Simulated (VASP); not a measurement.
# Ru: convergence, self-consistent run

Ru, slab, 7 atoms in the cell. SCAN; PAW potentials Ru_pv (PBE set). VASP 6.6.1.

Wanted: energy within 1 meV/atom.

What the run is for: comparing ways to reach the ground state; Accuracy asked: standard.

POSCAR:
```
Ru
1.0
    2.7057993342      0.0000000000      0.0000000000
   -1.3528996671      2.3432909610      0.0000000000
    0.0000000000      0.0000000000     27.8457000000
Ru
7
Direct
    0.6666666667      0.3333333334      0.2693414064
    0.3333333333      0.6666666666      0.3462276043
    0.6666666667      0.3333333334      0.4231138021
    0.3333333333      0.6666666666      0.5000000000
    0.6666666667      0.3333333334      0.5768861979
    0.3333333333      0.6666666666      0.6537723957
    0.6666666667      0.3333333334      0.7306585936
```

## Way to the ground state (with a PBE run first, the time holds both)

| Way to the ground state (with a PBE run first, the time holds both) | Energy less reference (meV/atom) | Time (s) |
|---|---|---|
| plain run (ALGO Normal) | no result | 835 |
| PBE orbitals, then all bands at once (ALGO All, ISEARCH 1) | 0.0 | 700 |
| PBE orbitals, then ALGO Normal | 0.0 | 346 |
| ALGO Fast | no result | 1398 |
| all bands at once from scratch | 0.0 | 743 |
| PBE orbitals, then damped steps (TIME 0.2) | no result | 799 |
| PBE orbitals, then damped steps (TIME 0.5) | no result | 890 |
| linear mixing | 0.0 | 342 |
| slow linear mixing | 0.0 | 304 |
| more empty bands | no result | 1045 |
| kinetic-energy density not mixed (LMIXTAU F) | 0.0 | 286 |

## Question

For each series: keep the first row unless others stay within the tolerance and take at least 30 % less time, and then take the fastest.

## Answer

- Way to the ground state (with a PBE run first, the time holds both): kinetic-energy density not mixed (LMIXTAU F)

## The input

INCAR:
```
  METAGGA = SCAN
  LDIPOL = True
  IDIPOL = 3
  DIPOL = 0.5 0.5 0.500
  ISMEAR = 0
  SIGMA = 0.03
  LWAVE = False
  LCHARG = False
  ISIF = 0
  NELM = 100
  ALGO = Normal
  PREC = Accurate
  LASPH = True
  LREAL = False
  EDIFF = 1E-6
  GGA_COMPAT = False
  ENCUT = 440
  EFERMI = MIDGAP
  NELMDL = -8
  LMIXTAU = False
  KPAR = 2
```

KPOINTS:
```
k-points
0
Gamma
  7 7 1
```

Commands:
```
cat potpaw_PBE.64/Ru_pv/POTCAR > POTCAR
mpirun -np 2 vasp_std > vasp.out
```

The chosen input took VASP 6.6.1 286 s on 2 cores (Intel Xeon Platinum 8124M @ 3.00GHz (Skylake/Cascade Lake)), a shared host.
